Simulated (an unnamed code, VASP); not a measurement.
**Cross-check of Al2O3 between VASP and the unnamed code**

Wanted: the spread between two codes on one cell, functional and k mesh. Of the first pair: The structure shown is frame 90 of the unnamed code's trajectory.

Program: the unnamed code. Level of theory: plane waves, with VASP 6.6.1 beside it; PBE. Results are calculated unless marked as measured.

**1. The starting structure**

The cell holds 105 atoms: 42 Al and 63 O. Its edges and angles: a = 10.676 Å, b = 10.676 Å, c = 10.676 Å, α = 90.0°, β = 90.0°, γ = 90.0°. As first built, before any earlier steps moved the atoms or strained the cell (in the runner's words): 105 atoms (42 Al, 63 O) placed at random at 2.92 g/cm^3, melted at 4500 K for 20 ps at fixed volume with the Morse and Coulomb pair potential with partial charges (Pedone, Malavasi, Menziani, Cormack and Segre, J. Phys. Chem. B 110, 11780 (2006)). Snapshot at the end of a hold of 20 ps at 2400 K and fixed volume.

**2. The unnamed code: dynamics, PBE**

The unnamed code runs on its default PAW (the set named soft_2) files.

One frame of this run of dynamics is then solved in both programs, so the motion causes no difference.

Contents of input.yaml:

```yaml
crystal:
  lattice:
    - [10.6756, 0.0, 0.0]
    - [0.0, 10.6756, 0.0]
    - [0.0, 0.0, 10.6756]
  atoms:
    - { symbol: Al, position: [0.60576, 0.88668, 0.61649] }
    - { symbol: Al, position: [0.84633, 0.25531, 0.21184] }
    - { symbol: Al, position: [0.17458, 0.59835, 0.1749] }
    - { symbol: Al, position: [0.10382, 0.3831, 0.30899] }
    - { symbol: Al, position: [0.28757, 0.87726, 0.21335] }
    - { symbol: Al, position: [0.66831, 0.86355, 0.15048] }
    - { symbol: Al, position: [0.98207, 0.63684, 0.79708] }
    - { symbol: Al, position: [0.80848, 0.55943, 0.19835] }
    - { symbol: Al, position: [0.789, 0.02789, 0.37325] }
    - { symbol: Al, position: [0.05762, 0.1149, 0.3043] }
    - { symbol: Al, position: [0.19796, 0.47552, 0.94042] }
    - { symbol: Al, position: [0.24144, 0.26542, 0.12444] }
    - { symbol: Al, position: [0.41481, 0.33752, 0.76715] }
    - { symbol: Al, position: [0.05192, 0.87636, 0.78776] }
    - { symbol: Al, position: [0.49005, 0.36989, 0.08433] }
    - { symbol: Al, position: [0.48011, 0.0996, 0.17728] }
    - { symbol: Al, position: [0.35308, 0.4665, 0.35952] }
    - { symbol: Al, position: [0.0101, 0.53768, 0.50399] }
    - { symbol: Al, position: [0.45055, 0.61061, 0.59778] }
    - { symbol: Al, position: [0.66788, 0.42507, 0.3803] }
    - { symbol: Al, position: [0.53098, 0.23405, 0.40389] }
    - { symbol: Al, position: [0.1996, 0.96827, 0.98798] }
    - { symbol: Al, position: [0.49033, 0.64759, 0.25955] }
    - { symbol: Al, position: [0.79237, 0.63031, 0.60691] }
    - { symbol: Al, position: [0.05213, 0.86019, 0.25855] }
    - { symbol: Al, position: [0.21699, 0.20551, 0.86403] }
    - { symbol: Al, position: [0.27236, 0.21251, 0.53939] }
    - { symbol: Al, position: [0.64374, 0.68118, 0.84484] }
    - { symbol: Al, position: [0.43705, 0.58264, 0.96676] }
    - { symbol: Al, position: [0.31453, 0.89322, 0.72165] }
[... 69 atom lines left out ...]
    - { symbol: O, position: [0.89834, 0.23982, 0.61943] }
    - { symbol: O, position: [0.60129, 0.73843, 0.69417] }
    - { symbol: O, position: [0.05534, 0.527, 0.16661] }
    - { symbol: O, position: [0.74037, 0.4848, 0.57822] }
    - { symbol: O, position: [0.51037, 0.91196, 0.49784] }
    - { symbol: O, position: [0.99815, 0.94907, 0.39056] }
kpoints:
  mp_grid: { grid: [1, 1, 1] }
hamiltonian:
  xc: pbe
scf:
  occupations: { method: fermi_dirac, width: 0.207 }
output:
  forces: true
md:
  timestep: 1.0
  n_steps: 270
  ensemble: nvt_langevin
  temperature: 300
  initial_velocities: maxwell_boltzmann
  seed: 6856
```

The run is started by

```sh
dft run input.yaml --threads 4 --pin off --max-ram 8192MiB --backend cpu --events-out ev --progress --plain --runs-dir out
```

Numbers of over 12 decimals in the logs are rounded to 6 here.

The program printed:

```text
Warning: md: disabling space-group detection — thermal motion breaks the input geometry's symmetry, so no spatial operation reduces the k-mesh or symmetrises the density; time reversal is kept, so that k and −k are solved as one point where they differ and the mesh holds both, and exact exchange and, on two spinor components, a DFT+U term hold to it where the run has them: on two components no moment then forms, and  [...]
band count auto-derived: 372 (N_el = 504.0; filled up to band 252; 357 by the electrons, moments and atoms)
Engine: dft, aarch64-unknown-linux-gnu
Pseudopotentials: kind: paw
Pseudopotential: Al, paw, valence charge 3, recommended cutoff 420 eV (normal), Al.paw
Pseudopotential: O, paw, valence charge 6, recommended cutoff 420 eV (normal), O.paw
Functional definition: PBE
  parameter kappa = 0.804
  parameter beta = 0.066725
  exchange = pbe_x(kappa = kappa, mu = beta*pi^2/3)
  correlation = pbe_c(beta = beta)
Crystal: 105 atoms, lattice volume = 1216.681 Å³
Basis set: ecut = 420 eV, 23847 PW (Γ), exchange–correlation on 144×144×144 points (8 copies of the dense FFT grid, shifted against one another)
Bands: 372, of which v1, the nominal top of the filled ones, is band 252 counted from 1 (251 counted from 0)
Symmetry: 1 space group operations
k-points: 1
Non-local potential: Al, projectors of the file, l = 0: 2, l = 1: 2, l = 2: 1
Non-local potential: O, projectors of the file, l = 0: 2, l = 1: 2, l = 2: 1
PAW form: soft (Blöchl's): semilocal exchange-correlation on the pseudo side does not see the compensation charge
PAW one-centre angular grid: Al, 110 points (default); XC on 64 Gauss nodes
PAW one-centre angular grid: O, 110 points (default); XC on 64 Gauss nodes
Initial density: superposition of atomic densities (neutral atoms: chi_scale 0, normalization atom), corrected by the library's trained network
Initial wavefunctions: pseudopotential atomic-orbital guess
Functional: x = pbe(κ = 0.804, μ = 0.219515), c = pbe(β = 0.066725)
SCF iter   1: F=—  HF=-58415.277073 eV  |F-HF|=—  |Δ(HF+E_count)|=         —  Δρ=3.46e-3  dr2=1.69e-1  ethr=1.77e-3  ⟨swp⟩=5.0  Hψ=1584  notcnv=0  defer=51
preconditioner: auto → Resta (q_TF=auto, 2.356 Å⁻¹)  ε∞=3.5  [insulator: Δε(μ)=1.522 eV  Ē_g=15.019 eV  σ=0.207 eV  W_gap=0.95  n_scr=256 (ndim 8)  ℏωp=23.9 eV  f_vac=0.035  D(μ)=0.62/eV (n_scr^D=0)  ε∞_Penn≈3.5]
SCF iter   2: F=—  HF=-58415.260484 eV  |F-HF|=—  |Δ(HF+E_count)|=   1.66e-2  Δρ=1.89e-3  dr2=3.86e-2  ethr=3.36e-5  ⟨swp⟩=2.0  Hψ=547  notcnv=0  defer=51
SCF iter   3: F=—  HF=-58415.263070 eV  |F-HF|=—  |Δ(HF+E_count)|=   2.59e-3  Δρ=8.37e-4  dr2=1.19e-2  ethr=7.67e-6  ⟨swp⟩=3.0  Hψ=497  notcnv=0  defer=51
SCF iter   4: F=—  HF=-58415.263416 eV  |F-HF|=—  |Δ(HF+E_count)|=   3.46e-4  Δρ=3.48e-4  dr2=1.53e-3  ethr=2.36e-6  ⟨swp⟩=2.0  Hψ=500  notcnv=0  defer=51
SCF iter   5: F=—  HF=-58415.263435 eV  |F-HF|=—  |Δ(HF+E_count)|=   1.94e-5  Δρ=1.97e-4  dr2=4.71e-4  ethr=3.04e-7  ⟨swp⟩=2.0  Hψ=500  notcnv=0  defer=51
SCF iter   6: F=—  HF=-58415.263456 eV  |F-HF|=—  |Δ(HF+E_count)|=   2.09e-5  Δρ=8.82e-5  dr2=9.61e-5  ethr=9.34e-8  ⟨swp⟩=2.0  Hψ=496  notcnv=0  defer=51
SCF iter   7: F=—  HF=-58415.264819 eV  |F-HF|=—  |Δ(HF+E_count)|=   1.36e-3  Δρ=3.04e-5  dr2=1.27e-5  ethr=1.91e-8  ⟨swp⟩=2.0  Hψ=624  notcnv=0  defer=51
SCF iter   8: F=—  HF=-58415.264826 eV  |F-HF|=—  |Δ(HF+E_count)|=   7.01e-6  Δρ=1.50e-5  dr2=3.03e-6  ethr=2.52e-9  ⟨swp⟩=2.0  Hψ=502  notcnv=0  defer=51
SCF iter   9: F=—  HF=-58415.264828 eV  |F-HF|=—  |Δ(HF+E_count)|=   1.94e-6  Δρ=6.01e-6  dr2=5.11e-7  ethr=6.01e-10  ⟨swp⟩=2.0  Hψ=511  notcnv=0  defer=51
SCF iter  10: F=-58415.264829 eV  HF=-58415.264829 eV  |F-HF|=5.49e-8  |Δ(HF+E_count)|=   4.75e-7  Δρ=2.32e-6  dr2=7.39e-8  ethr=1.98e-11  ⟨swp⟩=3.0  Hψ=1127  notcnv=0
SCF 1 converged in 10 iterations: F = -58415.264829 eV  dr2 = 7.39e-8
  greatest PAW one-centre occupation: 0.872 electrons in one spin orbital (limit 2), on the O atom at site 96 (counted from 0), in its partial waves of l = 0
md step     0: t =     0.00 fs  T =   297.1 K  F+E_penalty+E_count = -58415.26482867 eV  E_kin = 4.032912 eV  (10 SCF iters)
[...]
md step   263: t =   263.00 fs  T =   508.0 K  F+E_penalty+E_count = -58456.13300413 eV  E_kin = 6.894564 eV  (6 SCF iters)
md step   264: t =   264.00 fs  T =   511.5 K  F+E_penalty+E_count = -58456.20771584 eV  E_kin = 6.942396 eV  (6 SCF iters)
md step   265: t =   265.00 fs  T =   500.1 K  F+E_penalty+E_count = -58456.27107208 eV  E_kin = 6.788006 eV  (6 SCF iters)
md step   266: t =   266.00 fs  T =   503.0 K  F+E_penalty+E_count = -58456.32855193 eV  E_kin = 6.826902 eV  (6 SCF iters)
md step   267: t =   267.00 fs  T =   494.3 K  F+E_penalty+E_count = -58456.37387532 eV  E_kin = 6.708956 eV  (6 SCF iters)
md step   268: t =   268.00 fs  T =   494.6 K  F+E_penalty+E_count = -58456.40006165 eV  E_kin = 6.712662 eV  (5 SCF iters)
md step   269: t =   269.00 fs  T =   504.2 K  F+E_penalty+E_count = -58456.41022162 eV  E_kin = 6.843787 eV  (6 SCF iters)
[...]
md step   270: t =   270.00 fs  T =   500.4 K  F+E_penalty+E_count = -58456.40523356 eV  E_kin = 6.791604 eV  (8 SCF iters)
SCF converged after 8 iterations
Free energy (F): -58456.405234 eV
Harris-Foulkes:  -58456.405234 eV  (|F-HF|=1.21e-8)
Internal energy: -58456.395611 eV  (E = F + TS)
E sigma→0 (E₀):  -58456.400422 eV
Entropy (-TS):   -0.009623 eV (-0.092 meV/atom)
Fermi energy:    6.374571 eV
--- Per-component energies (eV) ---
  E_band       = -1001.607769
  E_kinetic    = 12241.881560
  E_local      = -27913.084108  (includes V_loc(G=0)·N_el)
  E_nonlocal   = 3418.208172
  E_hartree    = 10459.118503
  E_xc         = -6377.563624
  E_vxc        = -7226.954344  (∫ρ·V_xc dr)
  E_paw        = -29620.218817  (= ΣΔE_a)
  E_vpaw       = -2440.051072  (= ΣTr[D̂ρ^β])
  E_aug_tail   = 0.158048  (compensation charges beyond the density's cutoff)
  E_ewald      = -20664.895345
  E_smearing   = -0.009623  (= −TS)
  E_closure    = -0.000000  (closes the sum)
  Σ components = -58456.405234   (vs F -58456.405234, Δ=0.00e0)
--- Forces (eV/Å), atoms counted from 1 ---
  atom   1  Al     0.09954389    -0.52881259    -0.07797563
  atom   2  Al     0.43379323     0.17990348     0.37557950
  atom   3  Al     0.47517702     0.18445028     0.93096554
  atom   4  Al     0.88974919     1.05811871     1.24917350
  atom   5  Al    -0.75675676    -1.06060802    -0.83727872
  atom   6  Al    -2.58273135     0.36180751     0.81920274
  atom   7  Al    -0.24160760     0.97609487    -0.48719936
  atom   8  Al     0.84873427     1.09026582    -0.13434228
  atom   9  Al     0.23107516     0.86802481     0.00216013
  atom  10  Al    -0.60192707    -0.14878982    -0.71178121
  atom  11  Al    -1.04607575    -0.07125798    -0.80643968
  atom  12  Al     0.95781934    -0.34359464    -1.26655748
  atom  13  Al    -0.73802570    -0.14763276     0.48877782
  atom  14  Al    -1.65918384     0.53838409    -1.19516538
  atom  15  Al     0.58443025    -0.27068755     0.52108972
  atom  16  Al     1.44713088    -1.94407746     0.15622937
  atom  17  Al    -1.13924668    -0.26669996     0.54075999
  atom  18  Al    -0.76617329    -0.14268178    -0.27746413
  atom  19  Al     0.61299540     1.33025504    -0.20631358
  atom  20  Al    -0.58426160    -0.58870848     0.03140350
  atom  21  Al     0.88777468    -0.11620409     0.46377853
  atom  22  Al     0.66746339    -0.63536836    -0.21911364
  atom  23  Al    -0.10790670     0.94074239    -1.54763162
  atom  24  Al    -0.24640132     0.93669849     0.02011517
[...]
atom  98  O      0.30870209     2.03581067     1.74717785
  atom  99  O     -0.97427823     1.51443816    -0.06542435
  atom 100  O      0.54393699     0.44701924     0.26581508
  atom 101  O     -0.12150289    -0.62603192    -0.25869017
  atom 102  O      0.25734609    -0.11524146     0.19362413
  atom 103  O      0.34493819     0.66360546     0.27666085
  atom 104  O     -1.27842247     0.02247475    -0.54226746
  atom 105  O      0.80814058    -0.57053272     0.04756157
  max |Σ_I F_I| component: 1.44e-4 eV/Å
--- MD trajectory: 270 steps, t = 0.0 → 270.0 fs ---
  final state: T = 500.4 K   F+E_penalty+E_count = -58456.40523356 eV   E_kin = 6.791604 eV
```

It took 43 min on 4 threads of Arm Neoverse V2, shared host; peak memory 1.6 GiB.

**3. VASP: single point, PBE, pair 1**

The same cell, functional, mesh and smearing now go to VASP, with its own data sets.

Lines of VASP's logs that name or quote its potential files are left out.

Contents of INCAR:

```
SYSTEM = Al2O3
PREC = Accurate
ENCUT = 520
EDIFF = 1E-06
NELM = 120
ISMEAR = -1
SIGMA = 0.207
LREAL = Auto
ALGO = Normal
GGA = PE
NBANDS = 328
LORBIT = 11
LWAVE = .FALSE.
LCHARG = .FALSE.
ISIF = 2
LASPH = .TRUE.
GGA_COMPAT = .FALSE.
EFERMI = MIDGAP
NCORE = 2
```

Contents of POSCAR:

```
Al2O3
1.0
   10.6756000000      0.0000000000      0.0000000000
    0.0000000000     10.6756000000      0.0000000000
    0.0000000000      0.0000000000     10.6756000000
Al O
42 63
Direct
    0.6117876279      0.8768968489      0.5882760688
    0.7711697703      0.2230975308      0.2106298475
    0.2404548690      0.5988890554      0.1987710293
    0.1166960171      0.3776649556      0.3056127993
    0.2659709993      0.8825639777      0.2346659673
    0.6950429016      0.8959402750      0.1367042602
    0.0202798906      0.6497433400      0.7505058264
    0.8829105624      0.5415995354      0.1848420698
    0.8001798494      0.0068380232      0.4058132564
    0.0517347971      0.0902619057      0.3170875642
    0.1824534452      0.4926093147      0.9481808985
    0.2512458316      0.2276780696      0.0967346098
    0.4566956424      0.3560174604      0.7735302934
    0.0447656338      0.8977106673      0.7765277830
    0.5036719248      0.3485986736      0.0830585635
    0.4827644348      0.0738600172      0.1741635131
    0.3478867698      0.4502323054      0.3980572521
    0.0237832066      0.5380025479      0.4859211660
    0.4615852973      0.6143542283      0.6139608078
    0.6619862115      0.4417550302      0.3752763311
    0.5330941586      0.2212240998      0.3934017760
    0.1869309453      0.9623534040      0.9819682266
    0.5266495560      0.6649649668      0.2278935142
    0.7660927723      0.6488440931      0.5991794372
    0.0089362659      0.8333864139      0.2444921129
    0.2008880063      0.2300011241      0.8571883548
    0.2721907902      0.2049252501      0.5687361834
    0.6013713515      0.7402300573      0.8505845105
    0.4623534040      0.5587133276      0.9779684514
    0.3409925437      0.8886900970      0.7095619918
[... 69 atom lines left out ...]
    0.8508374237      0.2630671812      0.6486848514
    0.5906740605      0.7238843718      0.6725336281
    0.0411030762      0.4894244820      0.1782850613
    0.6846640938      0.4896586609      0.5566525535
    0.4683577504      0.8803064933      0.5170763236
    0.9553842407      0.9245381993      0.4018509498
```

Contents of KPOINTS:

```
Automatic mesh
0
Gamma
1 1 1
0 0 0
```

The projector-augmented-wave data sets are Al and O (PBE family, release 64).

The run is started by

```sh
mpirun -np 8 vasp_gam
```

The program printed:

```text
[banner, memory and clock lines left out]
running    8 mpi-ranks, on    1 nodes
[...]
LDA part: xc-table for (Slater+PW92), standard interpolation
 POSCAR, INCAR and KPOINTS ok, starting setup
[...]
entering main loop
       N       E                     dE             d eps       ncg     rms          rms(c)
DAV:   1     0.426855086898E+04    0.42686E+04   -0.29257E+05   656   0.151E+03
DAV:   2    -0.470898278887E+03   -0.47394E+04   -0.45509E+04   816   0.355E+02
DAV:   3    -0.859718096002E+03   -0.38882E+03   -0.38571E+03   776   0.107E+02
DAV:   4    -0.867027650705E+03   -0.73096E+01   -0.72800E+01   776   0.161E+01
[...]
DAV:  17    -0.750462221564E+03    0.12671E-05   -0.48362E-05   784   0.176E-02    0.798E-03
DAV:  18    -0.750462222885E+03   -0.13203E-05   -0.14551E-05   760   0.807E-03    0.675E-03
DAV:  19    -0.750462222897E+03   -0.12093E-07   -0.17640E-06   512   0.398E-03
   1 F= -.75046222E+03 E0= -.75043504E+03  d E =-.543750E-01
```

Hardware: 8 MPI ranks of Intel Xeon Platinum 8259CL at 2.50GHz (Skylake/Cascade Lake), shared host.

OUTCAR, selected parts (step 3):

```text
  Total      -22.9590282     -2.2789447     -2.6043615    -15.9533878      0.2111603      9.0457207
  in kB      -30.2334150     -3.0010104     -3.4295328    -21.0080927      0.2780648     11.9117858
  external PRESSURE =     -12.2213194 kB  Pullay stress =       0.0000000 kB
[...]
2.76270      3.64550      5.10370        -0.163472      0.139967     -0.015720
      9.06400      1.94720      0.71860        -0.206927     -1.059804     -0.054918
      2.89490      4.82550      2.77730        -0.741273     -0.728280     -1.292405
      0.29330      0.04710      9.82820         1.583984     -0.324979      0.069375
      4.29880      1.60590      5.17060         3.503136     -0.908021     -1.605059
      1.02500      8.45320      7.06090        -2.106086     -1.494486     -1.350571
      6.03200      0.07370      0.63230         1.144765     -2.232682     -1.793164
      3.81290      7.76230      2.80810         1.638518     -2.064499     -0.303076
      8.57080      1.00600      9.01220        -1.171364      0.761645     -1.459371
      5.46040      5.38140      1.33180         0.680545      2.498584      1.616898
      6.69120      2.84240      0.28780         1.201550      0.223552     -1.179908
      6.60810      1.46530      2.76070        -0.376262      1.216694      1.608988
[...]
-----------------------------------------------------------------------------------
    total drift:                                0.000980      0.022757      0.009324

  FREE ENERGIE OF THE ION-ELECTRON SYSTEM (eV)
  ---------------------------------------------------
  free  energy   TOTEN  =      -750.4622228967 eV

  energy  without entropy=     -750.4078478751  energy(sigma->0) =     -750.43503539

[... 2 further parts left out ...]
[key lines of the parts left out:]
E-fermi :   5.3044
```

The run ends at a pressure of -1.22 GPa, with forces up to 4.2 eV/Å.

**4. Side by side**

Known differences besides the potentials themselves: the cutoff is 420 eV in the unnamed code and 520 eV in VASP (PREC = Accurate, projectors in real space). Total energies have different zeros and are not compared.

Forces on 8 of the 105 atoms, those with the largest forces and the largest differences (eV/Å; atoms numbered as in POSCAR):

```tsv
atom	unnamed code x, y, z	VASP x, y, z
Al13	-1.776, -2.360, 0.741	-1.794, -2.416, 0.780
Al16	1.954, 3.550, -0.939	1.958, 3.617, -0.938
Al23	-0.729, -2.622, 1.913	-0.756, -2.683, 1.938
Al26	-0.146, 1.275, -3.450	-0.122, 1.287, -3.463
Al36	-1.286, 2.748, 1.677	-1.322, 2.763, 1.691
O53	3.486, -0.901, -1.590	3.503, -0.908, -1.605
O80	-2.545, -1.947, 1.569	-2.590, -1.983, 1.615
O94	1.284, -0.990, 3.779	1.288, -1.018, 3.816
```

The forces differ by 19 meV/Å r.m.s., which is 1.5 % of the r.m.s. force of 1.253 eV/Å (both taken over all components).

**5. The unnamed code: dynamics, PBE**

One frame of this run of dynamics is then solved in both programs, so the motion causes no difference.

The structure compared here is frame 180 of the unnamed code's trajectory.

This is the run of step 2 again, met here at its other cell.

(Continued in part 2 of 2.)

[Lines on the potential files, build, host, timing and source positions are cut from VASP's logs without a mark.]

[Logs are printed without paths, hosts, clocks, repeated set-up lines and the standing remarks that a program may print on its own settings, such as how far it seeks lower states.]

[Hosts, paths, dates, database ids (printed as entryN), source tags and the programs' standing remarks are cut or masked in the printed files.]

[VASP runs that did not converge can be left out without a line of their own.]
